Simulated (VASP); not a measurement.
# YbP: magnetic orders, part 3 of 3

Wanted: the lowest of several collinear orders of YbP. The start is a cell from a database of measured crystal structures.

VASP 6.6.1, plane waves and PAW; the level of theory is named at each step.

Still holding for the runs below: DFT+U on an f shell has many metastable occupations, and no search among them was made.

So far. Step 2 (Magnetic order, 2 atoms, start order ferro): The largest moment at the end is 0.00 μB, and the moments of the cell sum to 0.00 μB. Step 3 (Magnetic order, 4 atoms, start order antiferro …): The largest moment at the end is 0.00 μB, and the moments of the cell sum to 0.00 μB.

## Step 4: Magnetic order, 4 atoms, start order antiferro q=(0,0,1/2)

Level of this step: PBE, DFT+U (Yb f 6 eV), spin-polarised, from moments of both signs; plane waves and PAW (Yb, P) (VASP).

INCAR

```
SYSTEM = YbP
PREC = Accurate
ENCUT = 420
EDIFF = 1E-06
NELM = 150
ISMEAR = -1
SIGMA = 0.1
LREAL = .FALSE.
ALGO = Normal
GGA = PE
NBANDS = 40
ISPIN = 2
MAGMOM = 1 -1 0 0
LDAU = .TRUE.
LDAUTYPE = 2
LDAUL = 3 -1
LDAUU = 6 0
LDAUJ = 0 0
LDAUPRINT = 1
LASPH = .TRUE.
LMAXMIX = 6
AMIX = 0.2
BMIX = 1E-04
AMIX_MAG = 0.8
BMIX_MAG = 1E-04
LORBIT = 11
LWAVE = .FALSE.
LCHARG = .FALSE.
KPAR = 4
```

POSCAR

```
YbP
1.0
    0.0000000000      2.7757500000      2.7757500000
    2.7757500000      0.0000000000      2.7757500000
    5.5515000000      5.5515000000      0.0000000000
Yb P
2 2
Direct
    0.5000000000      0.5000000000      0.2500000000
    0.5000000000      0.5000000000      0.7500000000
    0.0000000000      0.0000000000      0.0000000000
    0.0000000000      0.0000000000      0.5000000000
```

KPOINTS

```
Automatic mesh
0
Gamma
14 14 7
0 0 0
```

Potentials, in the order of the species: Yb and P (PBE family, release 64).

Command:

```bash
> mpirun -np 4 vasp_std
```

What it wrote:

```text
[banner, memory and clock lines left out]
running    4 mpi-ranks, on    1 nodes
[...]
LDA part: xc-table for (Slater+PW92), standard interpolation
|                                                                             |
|           W    W    AA    RRRRR   N    N  II  N    N   GGGG   !!!           |
|           W    W   A  A   R    R  NN   N  II  NN   N  G    G  !!!           |
|           W    W  A    A  R    R  N N  N  II  N N  N  G       !!!           |
|           W WW W  AAAAAA  RRRRR   N  N N  II  N  N N  G  GGG   !            |
|           WW  WW  A    A  R   R   N   NN  II  N   NN  G    G                |
|           W    W  A    A  R    R  N    N  II  N    N   GGGG   !!!           |
|                                                                             |
|     Your reciprocal lattice and k-lattice belong to different lattice       |
|     classes:                                                                |
|                                                                             |
|        The reciprocal lattice is rhombohedral (trigonal),                   |
|        whereas your k-lattice is body-centered cubic.                       |
|                                                                             |
|     Results are often still useful ...                                      |
|                                                                             |

 POSCAR, INCAR and KPOINTS ok, starting setup
[...]
entering main loop
       N       E                     dE             d eps       ncg     rms          rms(c)
DAV:   1     0.404237071240E+03    0.40424E+03   -0.16884E+04 36240   0.780E+03
DAV:   2     0.634317788459E+02   -0.34081E+03   -0.32068E+03 34664   0.108E+03
DAV:   3    -0.312969408725E+01   -0.66561E+02   -0.64624E+02 29488   0.206E+02
DAV:   4    -0.162200523645E+02   -0.13090E+02   -0.12913E+02 41840   0.863E+01
[...]
DAV:  24    -0.199077714384E+02   -0.13281E-05   -0.27379E-06 18056   0.109E-01    0.413E-02
DAV:  25    -0.199077750263E+02   -0.35879E-05   -0.54558E-05 22544   0.621E-01    0.311E-02
DAV:  26    -0.199077754331E+02   -0.40682E-06   -0.51047E-06 21048   0.155E-01
   1 F= -.19907775E+02 E0= -.19837741E+02  d E =-.140068E+00  mag=     0.0000
```

Run time: 7 min. Hardware: 4 MPI ranks of Intel Xeon Platinum 8259CL at 2.50GHz (Skylake/Cascade Lake), shared host; peak memory 2.5 GiB; 28 min of CPU time.

OUTCAR, selected parts (step 4):

```text
  Total        2.5969428      2.5969428      2.5969428      0.0004901     -0.0004901     -0.0004901
  in kB       48.6375763     48.6375763     48.6375763      0.0091797     -0.0091797     -0.0091797
  external PRESSURE =      48.6375763 kB  Pullay stress =       0.0000000 kB

 POSITION                                       TOTAL-FORCE (eV/Angst)
 -----------------------------------------------------------------------------------
      2.77575      2.77575      2.77575         0.000000      0.000000      0.000000
      5.55150      5.55150      2.77575        -0.000000     -0.000000     -0.000000
      0.00000      0.00000      0.00000        -0.000000     -0.000000      0.000000
      2.77575      2.77575      0.00000        -0.000000     -0.000000      0.000000
 -----------------------------------------------------------------------------------
    total drift:                                0.000000      0.000000      0.000000

  FREE ENERGIE OF THE ION-ELECTRON SYSTEM (eV)
  ---------------------------------------------------
  free  energy   TOTEN  =       -19.9077754331 eV

  energy  without entropy=      -19.7677072368  energy(sigma->0) =      -19.83774133

 magnetization (x)
# of ion       s       p       d       f       tot
--------------------------------------------------
    1       -0.000  -0.000  -0.000   0.000   0.000
    2        0.000   0.000   0.000  -0.000  -0.000
    3        0.000   0.000   0.000   0.000   0.000
    4        0.000   0.000   0.000   0.000   0.000
--------------------------------------------------
tot          0.000   0.000   0.000   0.000   0.000

[... 1 part as in an earlier step ...]

[... 2 further parts left out ...]
[key lines of the parts left out:]
E-fermi :   2.9686
```

The largest moment at the end is 0.00 μB, and the moments of the cell sum to 0.00 μB.

## Step 5: Summary

This step: collinear magnetic orders, PBE, DFT+U (Yb f 6 eV); plane waves and PAW (VASP 6.6.1).

This step runs nothing: it gathers the runs above.

Numbers from this step:

```
mean moment in the lowest run : 0 μB
```

Orders, by row:

| order | signs | energy above the lowest (meV/magnetic atom) | total moment (μB) | mean moment on carriers (μB) | gap on the mesh (eV) | signs at the end, of the atoms given a moment |
| --- | --- | --- | --- | --- | --- | --- |
| ferro | + | 0.16 | 0.001877 | 0.001 | 0 | 0 |
| antiferro q=(0,1/2,1/2) | +- | 0 | 0 | 0.001 | 0 | 00 |
| antiferro q=(0,0,1/2) | +- | 0.02 | 0 | 0 | 0 | 00 |

## Step 6: Summary of results

```yaml
lowest_order: nm
mean_moment_in_the_lowest_run: 0.001 μB
```

In words: The lowest run started as antiferro q=(0,1/2,1/2) and holds 0.00 μB on average over the atoms that were given a moment. The starts antiferro q=(0,1/2,1/2), antiferro q=(0,0,1/2) and ferro ended within 0.5 meV of each other, with moments of like size, so they probably reached one state. The lowest state carries next to no moment. The starts ferro, antiferro q=(0,1/2,1/2) and antiferro q=(0,0,1/2) ended with other signs than typed, or lost moments. The cell was not relaxed for each state; their pressures run from 4.6 to 4.9 GPa, which can move the order. Only these collinear orders were tried, and their comparison leaves spin-orbit coupling out.

[Lines on the potential files, build, host, timing and source positions are cut from VASP's logs without a mark.]

[Logs are printed without paths, hosts, clocks, repeated set-up lines and the standing remarks that a program may print on its own settings, such as how far it seeks lower states.]

[Hosts, paths, dates, database ids (printed as entryN), source tags and the programs' standing remarks are cut or masked in the printed files.]

[Runs that stopped without an error message from VASP are left out.]

[In band tables of VASP the shares of atoms and orbitals are scaled to a sum of 1 inside the atoms' spheres.]
